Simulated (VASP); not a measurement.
# Si (P1) in VASP: single point with PBEsol

Aim: the single point of Si with PBEsol.

Everything below comes from runs of VASP 6.6.1. Logs are shortened: lines on timing, memory, paths and dates and some standing lists are left out, and cuts for length are marked.

### Step 1. The cell of the first run

The typed cell holds 4 atoms: a = 5.455 Å, b = 5.476 Å, c = 3.478 Å, α = 76.55°, β = 70.35°, γ = 38.09°.

### Step 2. Single point, PBEsol (strained and its atoms moved)

The input, INCAR:

```
PREC = Accurate ; ENCUT = 520
EDIFF = 1E-6 ; ISMEAR = 0
SIGMA = 0.1 ; LREAL = False
LASPH = True ; NELM = 100
ALGO = Normal ; ISIF = 2
LWAVE = False ; LCHARG = False
GGA = PS ; NBANDS = 16
```

The input, KPOINTS:

```
regular mesh
0
Gamma
  12 12 12
```

The input, POSCAR:

```
Si
1.0
    0.0118313246      2.5206253397      4.8378503388
    2.3313089768     -0.1869757392      4.9511321677
    2.2536185658      2.6476257289     -0.0665805063
Si
4
Direct
    0.7639641426      0.2630622235      0.7510485203
    0.2619455944      0.7499814130      0.2590844716
    0.7432277541      0.7856749340      0.2340834100
    0.2308604447      0.2012834937      0.7557856622
```

Potentials or basis: VASP PAW PBE potentials, release 64 (Si).

Command:

```
> cat potpaw_PBE.64/Si/POTCAR > POTCAR
> mpirun -np 1 vasp_std > vasp.out
```

OUTCAR:

```text
PREC = Accurate
   ENCUT = 520
   EDIFF = 1E-6
   ISMEAR = 0
   LREAL = False
   LASPH = True
   NELM = 100
   ISIF = 2
   GGA = PS

 ion  position               nearest neighbor table
   1  0.764  0.263  0.751-   2 2.27   4 2.30   2 2.30   2 2.66   2 2.70   3 2.82   3 2.94
   2  0.262  0.750  0.259-   1 2.27   1 2.30   4 2.59   1 2.66   1 2.70   3 2.71   3 2.75
   3  0.743  0.786  0.234-   4 2.19   4 2.49   4 2.67   2 2.71   2 2.75   4 2.78   1 2.82   1 2.94

   4  0.231  0.201  0.756-   3 2.19   1 2.30   3 2.49   2 2.59   3 2.67   3 2.78

  Warning from LATTYP: Got some problem with cell dimensions!
  Tried to take original basis but could not verify dimensions!
  LATTYP: Found a triclinic cell.
 ALAT       =     3.4775208992
 B/A-ratio  =     1.3152265799
 C/A-ratio  =     1.5686847764
 COS(alpha) =     0.0051648442
 COS(beta)  =     0.3362210863
 COS(gamma) =     0.6377845552

  Lattice vectors:

 A1 = (  -2.2536185658,  -2.6476257289,   0.0665805063)
 A2 = (  -4.5730962180,   0.0599753500,  -0.0467013226)
 A3 = (  -0.0118313246,  -2.5206253397,  -4.8378503388)

Analysis of symmetry for initial positions (statically):
=====================================================================
 Subroutine PRICEL returns:
 Original cell was already a primitive cell.

 Routine SETGRP: Setting up the symmetry group for a
 triclinic supercell.

 Subroutine GETGRP returns: Found  1 space group operations
 (whereof  1 operations were pure point group operations)
 out of a pool of  2 trial point group operations.

The static configuration has the point symmetry C_1 .

Analysis of symmetry for dynamics (positions and initial velocities):
=====================================================================
 Subroutine PRICEL returns:
 Original cell was already a primitive cell.

 Routine SETGRP: Setting up the symmetry group for a
 triclinic supercell.

 Subroutine GETGRP returns: Found  1 space group operations
 (whereof  1 operations were pure point group operations)
 out of a pool of  2 trial point group operations.

The dynamic configuration has the point symmetry C_1 .

 Subroutine INISYM returns: Found  1 space group operations
 (whereof  1 operations are pure point group operations),
 and found     1 'primitive' translations

----------------------------------------------------------------------------------------

                                     Primitive cell

  volume of cell :      60.2612

  direct lattice vectors                    reciprocal lattice vectors
     0.011831325  2.520625340  4.837850339    -0.217325530  0.187735793  0.109420427
     2.331308977 -0.186975739  4.951132168     0.215339933 -0.180936624  0.093745290
     2.253618566  2.647625729 -0.066580506     0.222108274  0.186188568 -0.097551479

  length of vectors
     5.455134094  5.475734765  3.477520899     0.307323842  0.296475173  0.305801503

  position of ions in fractional coordinates (direct lattice)
     0.763964143  0.263062224  0.751048520
     0.261945594  0.749981413  0.259084472
     0.743227754  0.785674934  0.234083410
     0.230860445  0.201283494  0.755785662

  ion indices of the primitive-cell ions
   primitive index   ion index
                 1           1
                 2           2
                 3           3
                 4           4

----------------------------------------------------------------------------------------

 KPOINTS: regular mesh

Automatic generation of k-mesh.
 Grid dimensions read from file:
 generate k-points for:   12   12   12

 Generating k-lattice:

  Cartesian coordinates                     Fractional coordinates (reciprocal lattice)
    -0.018110461  0.015644649  0.009118369     0.083333333  0.000000000  0.000000000
     0.017944994 -0.015078052  0.007812108     0.000000000  0.083333333 -0.000000000
     0.018509023  0.015515714 -0.008129290     0.000000000 -0.000000000  0.083333333

  Length of vectors
     0.025610320  0.024706264  0.025483459

  Shift w.r.t. Gamma in fractional coordinates (k-lattice)
     0.000000000  0.000000000  0.000000000

 Subroutine IBZKPT returns following result:
 ===========================================

 Found    868 irreducible k-points:

 Following reciprocal coordinates:
            Coordinates               Weight
  0.000000  0.000000  0.000000      1.000000
  0.083333  0.000000 -0.000000      2.000000
  0.166667  0.000000 -0.000000      2.000000
  0.250000  0.000000 -0.000000      2.000000
  0.333333  0.000000 -0.000000      2.000000
  0.416667  0.000000 -0.000000      2.000000
[... 16 lines left out ...]
  0.250000  0.166667  0.000000      2.000000
  0.333333  0.166667  0.000000      2.000000
 [... further k-points ...]
   k-points           NKPTS =    868   k-points in BZ     NKDIM =    868   number of bands    NBANDS=     16
   number of dos      NEDOS =    301   number of ions     NIONS =      4
   total plane-waves  NPLWV =  49392
   dimension x,y,z NGX =    42 NGY =   42 NGZ =   28
   dimension x,y,z NGXF=    84 NGYF=   84 NGZF=   56
   ions per type =               4
   NGX,Y,Z   is equivalent  to a cutoff of  12.80, 12.75, 13.39 a.u.
   NGXF,Y,Z  is equivalent  to a cutoff of  25.60, 25.50, 26.77 a.u.
 SYSTEM =  unknown system
   PREC   = accura    normal or accurate (medium, high low for compatibility)
   ISTART =      0    job   : 0-new  1-cont  2-samecut
   ICHARG =      2    charge: 1-file 2-atom 10-const
   ISPIN  =      1    spin polarized calculation?
   LNONCOLLINEAR =      F non collinear calculations
   LSORBIT =      F    spin-orbit coupling
   LASPH  =      T    aspherical Exc in radial PAW
   ENCUT  =  520.0 eV  38.22 Ry    6.18 a.u.  10.14 10.18  6.47*2*pi/ulx,y,z
   NELM   =    100;   NELMIN=  2; NELMDL= -5     # of ELM steps
   EDIFF  = 0.1E-05   stopping-criterion for ELM
   LREAL  =      F    real-space projection
   EDIFFG = 0.1E-04   stopping-criterion for IOM
   NSW    =      0    number of steps for IOM
   IBRION =     -1    ionic relax: 0-MD 1-quasi-New 2-CG
   NFREE  =      0    steps in history (QN), initial steepest desc. (CG)
   ISIF   =      2    stress and relaxation
   ISYM   =      2    0-nonsym 1-usesym 2-fastsym
   POTIM  = 0.5000    time-step for ionic-motion
   TEBEG  =    0.0;   TEEND  =   0.0 temperature during run
   PSTRESS=    0.0 pullay stress
   NELECT =      16.0000    total number of electrons
   NUPDOWN=      -1.0000    fix difference up-down
   EMIN   =  10.00;   EMAX   =-10.00  energy-range for DOS
   EFERMI =   0.00;   METHOD = LEGACY
   ISMEAR =     0;   SIGMA  =   0.10  broadening in eV -4-tet -1-fermi 0-gaus
   EFERMI_NEDOS =   21; number of points for ismear=-14 and -15
   IALGO  =     38    algorithm
   IMIX   =      4    mixing-type and parameters
     AMIX     =   0.40;   BMIX     =  1.00
     AMIX_MAG =   1.60;   BMIX_MAG =  1.00
  volume/ion in A,a.u.               =      15.07       101.67
  Fermi-wavevector in a.u.,A,eV,Ry     =   1.052210  1.988388 15.063622  1.107145
  Thomas-Fermi vector in A             =   2.187283
   LORBIT       =      0    0 simple, 1 ext, 2 COOP (PROOUT), +10 PAW based schemes
   GGA     = PS    functional components
   LHFCALC =     F    Hartree Fock is set to
   AEXX    =    0.0000 exact exchange contribution
   IVDW    =     0    specifies the selected vdW correction
   LEPSILON=     F    determine dielectric tensor
   LRPA    =     F    only Hartree local field effects (RPA)
 non-spin polarized calculation
 Gauss-broadening in eV      SIGMA  =   0.10
  energy-cutoff  :      520.00
  volume of cell :       60.26
 maximum number of plane-waves:      1644
 NGX is ok and might be reduce to    42
   NGX = 21   NGY = 21   NGZ = 13

 number of electron      16.0000000 magnetization

 Free energy of the ion-electron system (eV)
  ---------------------------------------------------
  ext. energy  EPLUGINS =         0.00000000
  ---------------------------------------------------
  free energy    TOTEN  =       -21.44672490 eV

  energy without entropy =      -21.43925336  energy(sigma->0) =      -21.44298913

 E-fermi :   9.2261     XC(G=0): -10.9823

 val. band max:        9.2256654498   @ k =  -0.3333   0.1667   0.2500
 cond. band min:       9.2291620460   @ k =  -0.1667   0.3333   0.5000
 fundamental gap:      0.0034965962
 Fermi energy:         9.2261317838

 k-point     1 :       0.0000    0.0000    0.0000
  band No.  band energies     occupation
      1      -4.7992      2.00000
      2       0.3514      2.00000
      3       2.1639      2.00000
      4       6.1630      2.00000
      5       6.8705      2.00000
      6       7.3201      2.00000
[... 8 lines left out ...]
     15      16.4528      0.00000
     16      17.5155      0.00000

 k-point     2 :       0.0833    0.0000   -0.0000
  band No.  band energies     occupation
      1      -4.7066      2.00000
      2       0.2837      2.00000
      3       2.4049      2.00000
      4       5.2720      2.00000
      5       6.3248      2.00000
      6       7.3204      2.00000
[... 8 lines left out ...]
     15      16.4973      0.00000
     16      16.8425      0.00000

 k-point     3 :       0.1667    0.0000   -0.0000
  band No.  band energies     occupation
      1      -4.4293      2.00000
      2       0.1780      2.00000
      3       3.0079      2.00000
      4       3.9021      2.00000
      5       5.0627      2.00000
      6       7.2454      2.00000
[... 8 lines left out ...]
     15      15.7394      0.00000
     16      16.6991      0.00000

 k-point     4 :       0.2500    0.0000   -0.0000
  band No.  band energies     occupation
      1      -3.9692      2.00000
      2       0.1476      2.00000
      3       2.4089      2.00000
      4       3.7477      2.00000
      5       4.0485      2.00000
      6       7.2641      2.00000
[... 8 lines left out ...]
     15      15.6535      0.00000
     16      16.0954      0.00000

 k-point     5 :       0.3333    0.0000   -0.0000
  band No.  band energies     occupation
      1      -3.3302      2.00000
      2       0.1846      2.00000
      3       1.0992      2.00000
      4       2.8022      2.00000
      5       5.0459      2.00000
      6       7.4064      2.00000
[... 8 lines left out ...]
     15      15.6867      0.00000
     16      15.9520      0.00000

 k-point     6 :       0.4167    0.0000   -0.0000
  band No.  band energies     occupation
      1      -2.5216      2.00000
      2      -0.4209      2.00000
      3       0.6631      2.00000
      4       2.0223      2.00000
      5       6.2537      2.00000
      6       7.6580      2.00000
[... 8 lines left out ...]
     15      15.3176      0.00000
     16      16.4171      0.00000
[... 267 lines left out ...]
 k-point    21 :       0.0833    0.1667    0.0000
  band No.  band energies     occupation
      1      -4.6454      2.00000
      2      -0.1942      2.00000
      3       2.9704      2.00000
      4       5.0004      2.00000
      5       6.7198      2.00000
      6       7.2617      2.00000
[... 8 lines left out ...]
     15      16.1379      0.00000
     16      16.5544      0.00000

 k-point    22 :       0.1667    0.1667    0.0000
  band No.  band energies     occupation
      1      -4.6520      2.00000
      2      -0.6735      2.00000
      3       3.4718      2.00000
      4       6.1228      2.00000
      5       6.6803      2.00000
      6       7.1286      2.00000
[... 8 lines left out ...]
     15      15.5905      0.00000
     16      16.9323      0.00000

 k-point    23 :       0.2500    0.1667    0.0000
  band No.  band energies     occupation
      1      -4.4756      2.00000
      2      -0.9977      2.00000
      3       4.1448      2.00000
      4       5.1257      2.00000
      5       6.2488      2.00000
      6       7.3494      2.00000
[... 8 lines left out ...]
     15      15.7656      0.00000
     16      16.4727      0.00000

 k-point    24 :       0.3333    0.1667    0.0000
  band No.  band energies     occupation
      1      -4.1189      2.00000
      2      -1.1506      2.00000
      3       3.4981      2.00000
      4       5.0255      2.00000
      5       5.5193      2.00000
      6       7.1813      2.00000
[... 8 lines left out ...]
     15      15.1931      0.00000
     16      15.6335      0.00000

 [... further k-points ...]

------------------------ aborting loop because EDIFF is reached ----------------------------------------

  FORCE on cell =-STRESS in cart. coord.  units (eV):
  Direction    XX          YY          ZZ          XY          YZ          ZX
  --------------------------------------------------------------------------------------
  -------------------------------------------------------------------------------------
  Total        9.8004884     -1.2654677     -0.7773455      0.6556266      1.3006468     -1.2690307
  in kB      260.5676931    -33.6452606    -20.6674531     17.4312843     34.5805753    -33.7399918
  external PRESSURE =      68.7516598 kB  Pullay stress =       0.0000000 kB

 VOLUME and BASIS-vectors are now :
 -----------------------------------------------------------------------------
  energy-cutoff  :      520.00
  volume of cell :       60.26
      direct lattice vectors                 reciprocal lattice vectors
     0.011831325  2.520625340  4.837850339    -0.217325530  0.187735793  0.109420427
     2.331308977 -0.186975739  4.951132168     0.215339933 -0.180936624  0.093745290
     2.253618566  2.647625729 -0.066580506     0.222108274  0.186188568 -0.097551479

 POSITION                                       TOTAL-FORCE (eV/Angst)
 -----------------------------------------------------------------------------------
      2.31489      3.86498      4.94839        -0.186807     -0.768631     -1.092568
      2.33542      1.20600      4.96326         0.166094      0.079305     -0.504470
      2.36798      2.34626      7.47002        -2.277970      0.014904      0.892200
      2.17524      2.54532      2.06313         2.298683      0.674421      0.704838
 -----------------------------------------------------------------------------------
    total drift:                                0.000008     -0.000011      0.000013

  FREE ENERGIE OF THE ION-ELECTRON SYSTEM (eV)
  ---------------------------------------------------
  free  energy   TOTEN  =       -21.4467248994 eV

  energy  without entropy=      -21.4392533555  energy(sigma->0) =      -21.44298913
```

It took 14 min on 1 thread of Intel Xeon 6975P-C, shared host; peak memory 0.67 GiB.

What came out:

```yaml
Free_energy: -21.4467 eV
Pressure: 6.9 GPa
Largest_force: 2.497 eV/Å
Band_gap_on_the_k_mesh: zero (band 8 reaches 11.45 eV, above the bottom of band 9 at 6.43 eV)
```

Forces in eV/Å, atoms in the order of the input:
```
Si  -0.187 -0.769 -1.093
Si   0.166  0.079 -0.504
Si  -2.278  0.015  0.892
Si   2.299  0.674  0.705
```

Caveat: the cell differs from its parent crystal (strained and its atoms moved); the PAW data sets were made with another functional, which shifts forces and pressure a little.
